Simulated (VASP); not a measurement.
## Fe2CoO4 with SCAN: from relaxation to properties

Aim: relax Fe2CoO4, then compute properties on the relaxed cell. The steps: relaxing cell and atoms (SCAN), density, ELF and potential (SCAN), bands along the symmetry lines (SCAN), density of states (SCAN), volume scan with SCAN, fit for SCAN, optical spectrum (SCAN) and band structure (SCAN), changed input. Left out of this account: 1 further run (phonons: its modes failed a check). The start is a computed cell from the Materials Project.

Calculated with VASP 6.6.1; SCAN, spin-polarised from a ferromagnetic start; plane waves and PAW (Fe, Co, O).

## Step 1: Starting point

Before any relaxation, the start is as follows. The structure is cubic, space group Fd-3m (No. 227). The conventional cell has a = 8.446 Å, b = 8.446 Å, c = 8.446 Å, α = 90.00°, β = 90.00°, γ = 90.00°. Nearest to Fe lie 6 O at 2.04 Å. Nearest to Co lie 4 O at 1.96 Å. Nearest to O lie 1 Co at 1.96 Å and 3 Fe at 2.04 Å. Farther neighbours and most contacts between anions are not listed.

Coordinates:

```cif
data_structure
_symmetry_space_group_name_H-M 'Fd-3m:1'
_symmetry_Int_Tables_number 227
_cell_length_a 8.4464
_cell_length_b 8.4464
_cell_length_c 8.4464
_cell_angle_alpha 90.000
_cell_angle_beta 90.000
_cell_angle_gamma 90.000
_cell_volume 602.58
loop_
_atom_site_label
_atom_site_type_symbol
_atom_site_symmetry_multiplicity
_atom_site_Wyckoff_symbol
_atom_site_fract_x
_atom_site_fract_y
_atom_site_fract_z
_atom_site_occupancy
Fe1 Fe 16 c 0.87500 0.87500 0.12500 1
Co1 Co 8 b 0.25000 0.75000 0.25000 1
O1 O 32 e 0.13422 0.13422 0.36578 1
```

## Step 2: Relaxing cell and atoms (SCAN)

Properties are meant for the cell that this level of theory prefers, so cell and atoms are relaxed first (ISIF = 3) until forces and stress are small; EDIFFG sets the threshold. SCAN adds the kinetic-energy density; it is numerically more delicate than r2SCAN.

Input file INCAR:

```
SYSTEM = Fe2CoO4
PREC = Accurate
ENCUT = 520
EDIFF = 1E-06
NELM = 100
ISMEAR = 0
SIGMA = 0.05
LREAL = .FALSE.
ALGO = Normal
METAGGA = SCAN
LASPH = .TRUE.
NBANDS = 80
ISPIN = 2
MAGMOM = 3 3 3 3 2 2 0 0 0 0 0 0 0 0
LMAXMIX = 4
LORBIT = 11
LWAVE = .FALSE.
LCHARG = .FALSE.
KPAR = 8
IBRION = 2
NSW = 60
ISIF = 3
EDIFFG = -0.01
```

Input file POSCAR:

```
Fe2CoO4
1.0
    0.0000000000      4.2231880100      4.2231880100
    4.2231880100      0.0000000000      4.2231880100
    4.2231880100      4.2231880100      0.0000000000
Fe Co O
4 2 8
Direct
    0.6250000000      0.6250000000      0.1250000000
    0.6250000000      0.1250000000      0.6250000000
    0.1250000000      0.6250000000      0.6250000000
    0.6250000000      0.6250000000      0.6250000000
    0.2500000000      0.2500000000      0.2500000000
    0.0000000000      0.0000000000      0.0000000000
    0.8657776000      0.8657776000      0.4026672000
    0.8657776000      0.4026672000      0.8657776000
    0.4026672000      0.8657776000      0.8657776000
    0.8657776000      0.8657776000      0.8657776000
    0.3842224000      0.3842224000      0.8473328000
    0.3842224000      0.8473328000      0.3842224000
    0.8473328000      0.3842224000      0.3842224000
    0.3842224000      0.3842224000      0.3842224000
```

Input file KPOINTS:

```
Automatic mesh
0
Gamma
4 4 4
0 0 0
```

PAW data sets: Fe, Co and O (PBE family, release 64).

Command:

```console
$ mpirun -np 8 vasp_std
```

Log:

```text
[banner, memory and clock lines left out]
running    8 mpi-ranks, on    1 nodes
 distrk:  each k-point on    1 cores,    8 groups
 distr:  one band on    1 cores,    1 groups

 POSCAR found type information on POSCAR FeCoO
 POSCAR found :  3 types and      14 ions
|                                                                             |
|           W    W    AA    RRRRR   N    N  II  N    N   GGGG   !!!           |
|           W    W   A  A   R    R  NN   N  II  NN   N  G    G  !!!           |
|           W    W  A    A  R    R  N N  N  II  N N  N  G       !!!           |
|           W WW W  AAAAAA  RRRRR   N  N N  II  N  N N  G  GGG   !            |
|           WW  WW  A    A  R   R   N   NN  II  N   NN  G    G                |
|           W    W  A    A  R    R  N    N  II  N    N   GGGG   !!!           |
|                                                                             |
|     For optimal performance we recommend to set                             |
|       NCORE = 2 up to number-of-cores-per-socket                            |
|     NCORE specifies how many cores store one orbital (NPAR=cpu/NCORE).      |
|     This setting can greatly improve the performance of VASP for DFT.       |
|     The default, NCORE=1 might be grossly inefficient on modern             |
|     multi-core architectures or massively parallel machines. Do your        |
|     Unfortunately you need to use the default for GW and RPA                |
|     calculations (for HF NCORE is supported but not extensively tested      |
|     yet).                                                                   |
|                                                                             |

|                                                                             |
|               ----> ADVICE to this user running VASP <----                  |
|                                                                             |
|     You enforced a specific xc type in the INCAR file but a different       |
|     [... a line on the potential file left out ...]
|     I HOPE YOU KNOW WHAT YOU ARE DOING!                                     |
|                                                                             |

 LDA part: xc-table for (None), standard interpolation
 POSCAR, INCAR and KPOINTS ok, starting setup
 FFT: planning ... GRIDC
 FFT: planning ... GRID_SOFT
 FFT: planning ... GRID
 WAVECAR not read
 entering main loop
       N       E                     dE             d eps       ncg     rms          rms(c)
DAV:   1     0.111203801104E+04    0.11120E+04   -0.41957E+04  2560   0.146E+03
DAV:   2    -0.102661273423E+02   -0.11223E+04   -0.10028E+04  2592   0.401E+02
DAV:   3    -0.216190026363E+03   -0.20592E+03   -0.18633E+03  2768   0.188E+02
DAV:   4    -0.229689364853E+03   -0.13499E+02   -0.13215E+02  3064   0.517E+01
DAV:   5    -0.230055542406E+03   -0.36618E+00   -0.36536E+00  3200   0.859E+00    0.583E+01
DAV:   6    -0.193349415946E+03    0.36706E+02   -0.20152E+02  3632   0.128E+02    0.816E+01
DAV:   7    -0.184582077639E+03    0.87673E+01   -0.63632E+01  3216   0.130E+02    0.640E+01
DAV:   8    -0.176328767133E+03    0.82533E+01   -0.18840E+01  3624   0.554E+01    0.334E+01
DAV:   9    -0.176174947554E+03    0.15382E+00   -0.62284E+00  3728   0.342E+01    0.225E+01
DAV:  10    -0.177252708354E+03   -0.10778E+01   -0.43113E+00  3888   0.210E+01    0.124E+01
DAV:  11    -0.177365177256E+03   -0.11247E+00   -0.10124E+00  3200   0.572E+00    0.546E+00
DAV:  12    -0.177419315658E+03   -0.54138E-01   -0.51532E-01  3272   0.649E+00    0.228E+00
DAV:  13    -0.177434464074E+03   -0.15148E-01   -0.71898E-02  3520   0.148E+00    0.836E-01
DAV:  14    -0.177439372430E+03   -0.49084E-02   -0.48734E-03  3120   0.503E-01    0.529E-01
DAV:  15    -0.177438420933E+03    0.95150E-03   -0.21868E-03  3392   0.759E-01    0.202E-01
DAV:  16    -0.177438806238E+03   -0.38531E-03   -0.83622E-04  3408   0.168E-01    0.173E-01
DAV:  17    -0.177438823849E+03   -0.17611E-04   -0.28341E-04  4240   0.180E-01    0.648E-02
DAV:  18    -0.177438604686E+03    0.21916E-03   -0.90117E-05  3488   0.851E-02    0.378E-02
DAV:  19    -0.177438646763E+03   -0.42077E-04   -0.34233E-05  3552   0.397E-02    0.218E-02
DAV:  20    -0.177438712737E+03   -0.65974E-04   -0.37628E-06  2632   0.169E-02    0.120E-02
DAV:  21    -0.177438723925E+03   -0.11188E-04   -0.98288E-07  1568   0.134E-02    0.765E-03
DAV:  22    -0.177438730395E+03   -0.64698E-05   -0.90947E-07  1584   0.978E-03    0.459E-03
DAV:  23    -0.177438732192E+03   -0.17972E-05   -0.58337E-07  1520   0.363E-03    0.375E-03
DAV:  24    -0.177438733028E+03   -0.83653E-06   -0.93729E-08  1448   0.170E-03
   1 F= -.17743873E+03 E0= -.17743873E+03  d E =-.177439E+03  mag=    25.9997
 curvature:   0.00 expect dE= 0.000E+00 dE for cont linesearch  0.000E+00
 trial: gam= 0.00000 g(F)=  0.456E-02 g(S)=  0.239E-01 ort = 0.000E+00 (trialstep = 0.100E+01)
 search vector abs. value=  0.284E-01
 bond charge predicted
       N       E                     dE             d eps       ncg     rms          rms(c)
DAV:   1    -0.177590960733E+03   -0.15223E+00   -0.44594E+00  2984   0.132E+01    0.342E+00
DAV:   2    -0.177479236368E+03    0.11172E+00   -0.46663E-01  3392   0.592E+00    0.245E+00
DAV:   3    -0.177436622744E+03    0.42614E-01   -0.18716E-01  3016   0.761E+00    0.299E+00
DAV:   4    -0.177436803985E+03   -0.18124E-03   -0.23294E-02  3176   0.168E+00    0.119E+00
DAV:   5    -0.177433927396E+03    0.28766E-02   -0.84356E-03  4032   0.136E+00    0.560E-01
DAV:   6    -0.177433850322E+03    0.77074E-04   -0.40565E-03  3472   0.351E-01    0.195E-01
DAV:   7    -0.177433957604E+03   -0.10728E-03   -0.20835E-04  3576   0.209E-01    0.452E-02
DAV:   8    -0.177433974484E+03   -0.16880E-04   -0.87516E-05  3216   0.956E-02    0.446E-02
DAV:   9    -0.177433945410E+03    0.29074E-04   -0.24119E-05  2960   0.220E-02    0.218E-02
DAV:  10    -0.177433957439E+03   -0.12028E-04   -0.15358E-05  3224   0.675E-02    0.107E-02
DAV:  11    -0.177433938566E+03    0.18872E-04   -0.59763E-06  2552   0.196E-02    0.387E-03
DAV:  12    -0.177433939395E+03   -0.82876E-06   -0.71906E-07  1424   0.486E-03
   2 F= -.17743394E+03 E0= -.17743394E+03  d E =0.479363E-02  mag=    26.0000
[...]
3 F= -.17744368E+03 E0= -.17744368E+03  d E =-.494482E-02  mag=    26.0000
[...]
4 F= -.17744354E+03 E0= -.17744354E+03  d E =-.480829E-02  mag=    26.0000
 curvature:  -0.24 expect dE=-0.213E-04 dE for cont linesearch -0.251E-09
 trial: gam= 0.00288 g(F)=  0.736E-04 g(S)=  0.138E-04 ort = 0.542E-05 (trialstep = 0.899E+00)
 search vector abs. value=  0.877E-04
 bond charge predicted
       N       E                     dE             d eps       ncg     rms          rms(c)
DAV:   1    -0.177443634669E+03   -0.93565E-04   -0.18267E-02  2600   0.552E-01    0.753E-02
DAV:   2    -0.177443712916E+03   -0.78247E-04   -0.67586E-04  2976   0.121E-01    0.510E-02
DAV:   3    -0.177443670606E+03    0.42310E-04   -0.35628E-05  3336   0.702E-02    0.352E-02
DAV:   4    -0.177443667674E+03    0.29314E-05   -0.18606E-05  3000   0.724E-02    0.362E-02
DAV:   5    -0.177443660059E+03    0.76152E-05   -0.30257E-06  2272   0.274E-02    0.158E-02
DAV:   6    -0.177443653901E+03    0.61587E-05   -0.21701E-06  1736   0.141E-02    0.113E-02
DAV:   7    -0.177443653367E+03    0.53365E-06   -0.39021E-07  1424   0.673E-03
   5 F= -.17744365E+03 E0= -.17744365E+03  d E =-.112052E-03  mag=    26.0000
 trial-energy change:   -0.000112  1 .order   -0.000040   -0.000079   -0.000001
 step:   0.9017(harm=  0.9152)  dis= 0.00035  next Energy=  -177.443653 (dE=-0.112E-03)
 reached required accuracy - stopping structural energy minimisation
```

Wall time 8.4 min (8 MPI ranks of Intel Xeon Platinum 8488C (Sapphire Rapids), shared host); peak memory 4.6 GiB.

The logs omit lines about the potential files and the build; timing stands in the text.

(Part 1 of 8 ends here.)

[Lines on the potential files, build, host, timing and source positions are cut from VASP's logs without a mark.]

[Logs are printed without paths, hosts, clocks, repeated set-up lines and the standing remarks that a program may print on its own settings, such as how far it seeks lower states.]

[Hosts, paths, dates, database ids (printed as entryN), source tags and the programs' standing remarks are cut or masked in the printed files.]

[A measured line is paired with the nearest computed mode of its activity, which favours agreement.]

[In band tables of VASP the shares of atoms and orbitals are scaled to a sum of 1 inside the atoms' spheres.]
